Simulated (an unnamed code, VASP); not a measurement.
# Cross-check of SmS between VASP and the unnamed code, part 2 of 2

One calculation is typed for both programs; each brings its own data sets and cutoff. How far apart do they land?

VASP 6.6.1 and the unnamed code.

So far: Starting point; VASP: single point, PBEsol, DFT+U.

In doubt: a part-filled 4f shell, where there is one, can sit in one of many states, so energies may not be the lowest and differences between runs may mislead; derivatives with an open 4f shell can jump between states, which bears on forces and vibrations.

**3. The unnamed code: single point, PBEsol, DFT+U**

Level of this step: the unnamed code beside VASP: Kohn-Sham DFT, plane waves, PBEsol, DFT+U (unnamed code).

The unnamed code runs on its default PAW (the set named soft_2) files.

The same cell, functional, mesh and smearing now go to the unnamed code, which takes its cutoff from its data sets.

The input, input.yaml:

```yaml
crystal:
  lattice:
    - [0.0, 2.8310008525, 2.8310008525]
    - [2.8310008525, 0.0, 2.8310008525]
    - [2.8310008525, 2.8310008525, 0.0]
  atoms:
    - { symbol: Sm, position: [0.5, 0.5, 0.5], spin: 5.0 }
    - { symbol: S, position: [0.0, 0.0, 0.0] }
hamiltonian:
  xc: pbesol
  pseudopotentials: { kind: paw }
  hubbard: { sites: [{ species: Sm, l: f, u_eff: 6.0 }] }
magnetization:
  spin_polarized: true
kpoints:
  mp_grid: { grid: [10, 10, 10] }
scf:
  occupations: { method: gaussian, width: 0.05 }
  n_extra_bands: 8
output:
  forces: true
  stress: true
  eigenvalues: true
```

Launch:

```console
dft run input.yaml --threads 2 --pin off --max-ram 4608MiB --backend cpu --events-out ev --progress --plain --runs-dir out
```

Numbers of over 12 decimals in the logs are rounded to 6 here.

The log of the run:

```text
Sm: projections on atomic orbitals take those of the free atom [Kr 4d10] 4f6 5s2 5p6 5d0 6s2, of charge +0.00 (hamiltonian.pseudopotentials.projection_atoms); the dataset's partial waves leave at most 1.0e-3 of an orbital's norm unspanned inside its sphere
S: projections on atomic orbitals take those of the free atom [Ne] 3s2 3p4, of charge +0.00 (hamiltonian.pseudopotentials.projection_atoms); the dataset's partial waves leave at most 1.6e-7 of an orbital's norm unspanned inside its sphere
scf.n_extra_bands = 8 over 11 filled bands (N_el = 22.0): the run solves 19 bands
Engine: dft, aarch64-unknown-linux-gnu
Pseudopotentials: kind: paw
Pseudopotential: Sm, paw, valence charge 16, recommended cutoff 420 eV (normal), Sm.paw
Pseudopotential: S, paw, valence charge 6, recommended cutoff 420 eV (normal), S.paw
Functional definition: PBEsol
  exchange = pbesol_x
  correlation = pbesol_c
Crystal: 2 atoms, lattice volume = 45.378 Å³
Basis set: ecut = 420 eV, 893 PW (Γ), exchange–correlation on 54×54×54 points (8 copies of the dense FFT grid, shifted against one another)
Bands: 22, of which v1, the nominal top of the filled ones, is band 11 counted from 1 (10 counted from 0)
Symmetry: 48 space group operations
Space group: Fm-3m (ITA 225), of the structure as read, at distance tolerance 3.6e-5 Å
Magnetic group: BNS 225.116 (UNI 1618), of the structure as read, at distance tolerance 3.6e-5 Å
k-points: 47 of 1000
Non-local potential: Sm, projectors of the file, l = 0: 3, l = 1: 2, l = 2: 2, l = 3: 3
Non-local potential: S, projectors of the file, l = 0: 2, l = 1: 2, l = 2: 2
PAW form: soft (Blöchl's): semilocal exchange-correlation on the pseudo side does not see the compensation charge
PAW frozen core: Sm, regenerated for the run's functional, and the local potential with it (the file was generated under x = pbe(κ = 0.804, μ = 0.219515), c = pbe(β = 0.066725))
PAW frozen core: S, regenerated for the run's functional, and the local potential with it (the file was generated under x = pbe(κ = 0.804, μ = 0.219515), c = pbe(β = 0.066725))
PAW one-centre angular grid: Sm, 590 points (default); XC on 64 Gauss nodes
PAW one-centre angular grid: S, 110 points (default); XC on 64 Gauss nodes
Initial density: superposition of atomic densities (chi_scale 0.1, normalization cell, long waves kept (reshape's long-wave potential 0.00 eV rms))
Initial wavefunctions: pseudopotential atomic-orbital guess
Functional: x = pbesol(κ = 0.804, μ = 0.123457), c = pbesol(β = 0.046)
SCF iter   1: F=—  HF=-9032.359451 eV  |F-HF|=—  |Δ(HF+E_count)|=         —  Δρ=1.76e-2 (↑1.76e-2 ↓1.42e-2)  dr2=4.83e-1  dr2_m=1.62e-2  M=5.237 μB ∫|m|=5.293 μB  β_m=0.30  ethr=3.10e-3  ⟨swp⟩=5.6  Hψ=10109  notcnv=0  defer=51
preconditioner: auto → none  [insulator: Δε(μ)=0.060 eV  Ē_g=14.103 eV  σ=0.050 eV  W_gap=0.60  n_scr=14 (ndim 8)  ℏωp=24.7 eV  f_vac=0.000  D(μ)=0.50/eV (n_scr^D=0)  ε∞_Penn≈4.1]
SCF iter   2: F=—  HF=-9032.261939 eV  |F-HF|=—  |Δ(HF+E_count)|=   9.75e-2  Δρ=9.68e-3 (↑9.68e-3 ↓6.98e-3)  dr2=5.51e-2  dr2_m=7.49e-3  M=5.273 μB ∫|m|=5.322 μB  β_m=0.36  ethr=2.19e-3  ⟨swp⟩=2.8  Hψ=3716  notcnv=0
SCF iter   3: F=—  HF=-9032.339944 eV  |F-HF|=—  |Δ(HF+E_count)|=   7.80e-2  Δρ=5.16e-3 (↑5.16e-3 ↓4.02e-3)  dr2=2.13e-2  dr2_m=4.08e-3  M=5.283 μB ∫|m|=5.356 μB  β_m=0.44  ethr=2.50e-4  ⟨swp⟩=2.1  Hψ=3207  notcnv=0  defer=1
SCF iter   4: F=—  HF=-9032.338002 eV  |F-HF|=—  |Δ(HF+E_count)|=   1.94e-3  Δρ=1.93e-3 (↑1.57e-3 ↓1.93e-3)  dr2=2.04e-3  dr2_m=5.10e-4  M=5.287 μB ∫|m|=5.366 μB  β_m=0.48  ethr=9.69e-5  ⟨swp⟩=2.5  Hψ=4255  notcnv=0
SCF iter   5: F=—  HF=-9032.360396 eV  |F-HF|=—  |Δ(HF+E_count)|=   2.24e-2  Δρ=2.43e-3 (↑2.43e-3 ↓7.34e-4)  dr2=1.24e-3  dr2_m=9.38e-4  M=5.309 μB ∫|m|=5.399 μB  β_m=0.48  ethr=9.28e-6  ⟨swp⟩=2.5  Hψ=3770  notcnv=0
SCF iter   6: F=—  HF=-9032.370310 eV  |F-HF|=—  |Δ(HF+E_count)|=   9.91e-3  Δρ=1.83e-3 (↑1.83e-3 ↓3.02e-4)  dr2=1.11e-3  dr2_m=4.28e-4  M=5.321 μB ∫|m|=5.414 μB  β_m=0.74  ethr=5.61e-6  ⟨swp⟩=2.0  Hψ=3627  notcnv=0
SCF iter   7: F=—  HF=-9032.386363 eV  |F-HF|=—  |Δ(HF+E_count)|=   1.61e-2  Δρ=3.21e-4 (↑3.21e-4 ↓1.11e-4)  dr2=5.64e-5  dr2_m=1.09e-5  M=5.341 μB ∫|m|=5.437 μB  β_m=0.81  ethr=5.04e-6  ⟨swp⟩=2.1  Hψ=4132  notcnv=0
SCF iter   8: F=—  HF=-9032.390298 eV  |F-HF|=—  |Δ(HF+E_count)|=   3.94e-3  Δρ=1.00e-4 (↑1.00e-4 ↓4.97e-5)  dr2=2.00e-6  dr2_m=2.13e-6  M=5.346 μB ∫|m|=5.443 μB  β_m=0.90  ethr=2.56e-7  ⟨swp⟩=2.2  Hψ=4181  notcnv=0
SCF iter   9: F=—  HF=-9032.145918 eV  |F-HF|=—  |Δ(HF+E_count)|=         —  Δρ=5.93e-2 (↑5.93e-2 ↓6.92e-3)  dr2=1.46e0  dr2_m=3.85e-1  M=5.929 μB ∫|m|=6.057 μB  β_m=0.90  ethr=9.10e-9  ⟨swp⟩=2.1  Hψ=3055  notcnv=0
Mixer restart at iter 9: flushing history
[...]
SCF iter  14: F=—  HF=-9033.277104 eV  |F-HF|=—  |Δ(HF+E_count)|=   8.08e-3  Δρ=1.86e-3 (↑1.86e-3 ↓1.76e-4)  dr2=1.78e-3  dr2_m=3.45e-4  M=6.000 μB ∫|m|=6.151 μB  β_m=0.79  ethr=9.10e-9  ⟨swp⟩=4.9  Hψ=7872  notcnv=0
SCF iter  15: F=—  HF=-9033.279937 eV  |F-HF|=—  |Δ(HF+E_count)|=   2.83e-3  Δρ=9.09e-4 (↑9.09e-4 ↓1.53e-5)  dr2=3.42e-4  dr2_m=8.78e-5  M=6.000 μB ∫|m|=6.150 μB  β_m=0.90  ethr=9.10e-9  ⟨swp⟩=4.1  Hψ=6685  notcnv=0
SCF iter  16: F=—  HF=-9033.280370 eV  |F-HF|=—  |Δ(HF+E_count)|=   4.33e-4  Δρ=1.81e-4 (↑1.81e-4 ↓9.12e-6)  dr2=1.30e-5  dr2_m=3.50e-6  M=6.000 μB ∫|m|=6.150 μB  β_m=0.95  ethr=9.10e-9  ⟨swp⟩=3.3  Hψ=5276  notcnv=0
Bands: 19, of which v1, the nominal top of the filled ones, is band 11 counted from 1 (10 counted from 0)
Initial density: handed on by an earlier stage of this run
SCF iter   1: F=—  HF=-9033.282819 eV  |F-HF|=—  |Δ(HF+E_count)|=         —  Δρ=2.48e-2 (↑2.48e-2 ↓3.47e-4)  dr2=4.52e-2  dr2_m=6.57e-2  M=5.997 μB ∫|m|=6.151 μB  ethr=4.55e-6  ⟨swp⟩=8.7  Hψ=11741  notcnv=0  defer=14
iteration 1: the SCF starts in the orbital order of the open f shells that the search before it chose, by its bands or by converging an SCF in each of two, with that order's moments; the next order that was found lies 803 meV higher
preconditioner: auto → none  [insulator: Δε(μ)=0.102 eV  Ē_g=13.535 eV  σ=0.050 eV  W_gap=0.69  n_scr=14 (ndim 8)  ℏωp=24.7 eV  f_vac=0.000  D(μ)=0.04/eV (n_scr^D=0)  ε∞_Penn≈4.3]
SCF iter   2: F=—  HF=-9033.289333 eV  |F-HF|=—  |Δ(HF+E_count)|=   6.51e-3  Δρ=4.02e-3 (↑4.02e-3 ↓1.29e-3)  dr2=9.59e-3  dr2_m=1.38e-3  M=5.999 μB ∫|m|=6.159 μB  β_m=0.30  ethr=4.55e-6  ⟨swp⟩=2.6  Hψ=5029  notcnv=0
SCF iter   3: F=—  HF=-9033.286932 eV  |F-HF|=—  |Δ(HF+E_count)|=   2.40e-3  Δρ=1.56e-3 (↑1.56e-3 ↓8.09e-4)  dr2=1.24e-3  dr2_m=2.88e-4  M=5.995 μB ∫|m|=6.152 μB  β_m=0.26  ethr=4.55e-6  ⟨swp⟩=2.5  Hψ=3755  notcnv=0  defer=2
SCF iter   4: F=—  HF=-9033.286668 eV  |F-HF|=—  |Δ(HF+E_count)|=   2.64e-4  Δρ=6.60e-4 (↑1.94e-4 ↓6.60e-4)  dr2=6.30e-5  dr2_m=3.92e-5  M=5.996 μB ∫|m|=6.154 μB  β_m=0.63  ethr=4.55e-6  ⟨swp⟩=2.6  Hψ=3045  notcnv=0  defer=4
SCF iter   5: F=—  HF=-9033.286693 eV  |F-HF|=—  |Δ(HF+E_count)|=   2.54e-5  Δρ=4.69e-5 (↑4.69e-5 ↓1.74e-5)  dr2=7.70e-7  dr2_m=3.25e-7  M=5.996 μB ∫|m|=6.154 μB  β_m=0.57  ethr=2.87e-7  ⟨swp⟩=2.3  Hψ=2486  notcnv=0  defer=4
SCF iter   6: F=—  HF=-9033.286693 eV  |F-HF|=—  |Δ(HF+E_count)|=   3.88e-8  Δρ=2.13e-5 (↑2.13e-5 ↓8.81e-6)  dr2=1.74e-7  dr2_m=6.53e-8  M=5.996 μB ∫|m|=6.154 μB  β_m=0.59  ethr=4.55e-10  ⟨swp⟩=7.0  Hψ=8693  notcnv=0
SCF iter   7: F=-9033.286693 eV  HF=-9033.286693 eV  |F-HF|=3.24e-9  |Δ(HF+E_count)|=   1.56e-8  Δρ=9.91e-6 (↑9.91e-6 ↓2.30e-6)  dr2=2.17e-8  dr2_m=1.29e-8  M=5.996 μB ∫|m|=6.154 μB  ethr=4.55e-10  ⟨swp⟩=5.4  Hψ=6684  notcnv=0
SCF 1 converged in 7 iterations: F = -9033.286693 eV  dr2 = 2.17e-8
  greatest PAW one-centre occupation: 0.990 electrons in one spin orbital (limit 2), on the Sm atom at site 0 (counted from 0), in its partial waves of l = 0
SCF converged after 23 iterations (16 of them in the search for the orbital order of the open f shells)
Magnetization: 5.9958 μB (13.9979 up, 8.0021 down)
Absolute magnetization: 6.1544 μB (∫|ρ↑−ρ↓|, with the PAW one-centre terms)
Spin contamination: 0.0166 ħ² per cell (⟨S²⟩ above its minimum at these occupations)
Per-site moments (μB) at R_I (Å): [(5.755088, 1.167788), (-0.071241, 1.167788)]
Free energy (F): -9033.286693 eV
Harris-Foulkes:  -9033.286693 eV  (|F-HF|=3.24e-9)
Internal energy: -9033.286355 eV  (E = F + TS)
E sigma→0 (E₀):  -9033.286524 eV
Entropy (-TS):   -0.000339 eV (-0.169 meV/atom)
Fermi energy:    11.436637 eV
--- Per-component energies (eV) ---
  E_band       = 23.668951
  E_kinetic    = 444.501072
  E_local      = -1590.769270  (includes V_loc(G=0)·N_el)
  E_nonlocal   = 442.118059
  E_hartree    = 627.929519
  E_xc         = -272.159174
  E_vxc        = -280.939827  (∫ρ·V_xc dr)
  E_hubbard    = 0.379416  (on-site DFT+U / exact-exchange correction)
  E_vhub       = -16.992093  (the Hubbard potential's part of the band-sum identity)
  E_paw        = -6717.406311  (= ΣΔE_a)
  E_vpaw       = -230.114615  (= ΣTr[D̂ρ^β])
  E_aug_tail   = 0.000002  (compensation charges beyond the density's cutoff)
  E_ewald      = -1968.453375
  E_core_change = 0.573707  (= ΣΔE_core)
  E_smearing   = -0.000339  (= −TS)
  E_closure    = -0.000000  (closes the sum)
  Σ components = -9033.286693   (vs F -9033.286693, Δ=0.00e0)
--- Forces (eV/Å), atoms counted from 1 ---
  atom   1  Sm     0.00000000    -0.00000000    -0.00000000
  atom   2  S     -0.00000000     0.00000000     0.00000000
  max |Σ_I F_I| component: 4.19e-29 eV/Å
--- Stress (GPa, compression-positive) ---
        7.810613       0.000000       0.000000
        0.000000       7.810613       0.000000
       -0.000000       0.000000       7.810613
  P = ⅓ Tr σ = 7.8106 GPa (78.106 kbar)
--- Band table (eV; the first three rows and the last of 94) ---
  k-point 0 ↑: bands = [... 7 lower, 8.7969, 10.2606, 10.2606, 10.2606, 11.6847, 11.6847, 11.6847, 13.1027, ... 4 higher]
  k-point 1 ↑: bands = [... 7 lower, 8.7156, 10.2290, 10.2290, 10.2614, 11.3246, 11.4003, 11.4003, 13.2632, ... 4 higher]
  k-point 2 ↑: bands = [... 7 lower, 8.4969, 10.1577, 10.1577, 10.2635, 10.8781, 10.9829, 10.9829, 13.5284, ... 4 higher]
  k-point 46 ↓: bands = [... 7 lower, 8.8496, 13.5675, 15.4712, 17.1755, 17.9906, 18.9015, 19.4146, 19.9323, ... 4 higher]
Occupation matrices written to <dir>
```

It took 67 s on 2 threads of Arm Neoverse V2, shared host; peak memory 0.44 GiB; 2 min of CPU time.

The run ends at a pressure of 7.81 GPa.

**4. Side by side**

Known differences besides the PAW data sets themselves: U acts on the PAW sphere in VASP and on atomic orbitals in the unnamed code, so only states and trends compare; the cutoff is 420 eV in the unnamed code and 450 eV in VASP; the unnamed code makes its cores anew for this functional, VASP keeps those of its PBE data sets; site moments are counted in spheres of each program's own size. Total energies have different zeros and are not compared.

Compared:

```tsv
quantity	unnamed code	VASP	difference
pressure (GPa)	7.81	7.22	+0.59
total moment (μB)	6.00	5.98	+0.02
moment on Sm1 (μB)	5.75	5.66	+0.09
moment on S2 (μB)	-0.07	-0.08	+0.01
```

The unnamed code's pressure holds a Pulay correction of 0.06 GPa; VASP's holds none.

**5. Outcome**

| Item | Value |
| --- | --- |
| difference in moment on Sm1 (single point, PBEsol, DFT+U) | 0.094 μB |

In words: The difference in moment on Sm1 is 0.094 μB (single point, PBEsol, DFT+U). 1 further run on this material is not shown. How closely two codes agree says nothing of how well the functional describes the real material.

[Lines on the potential files, build, host, timing and source positions are cut from VASP's logs without a mark.]

[Logs are printed without paths, hosts, clocks, repeated set-up lines and the standing remarks that a program may print on its own settings, such as how far it seeks lower states.]

[Hosts, paths, dates, database ids (printed as entryN), source tags and the programs' standing remarks are cut or masked in the printed files.]
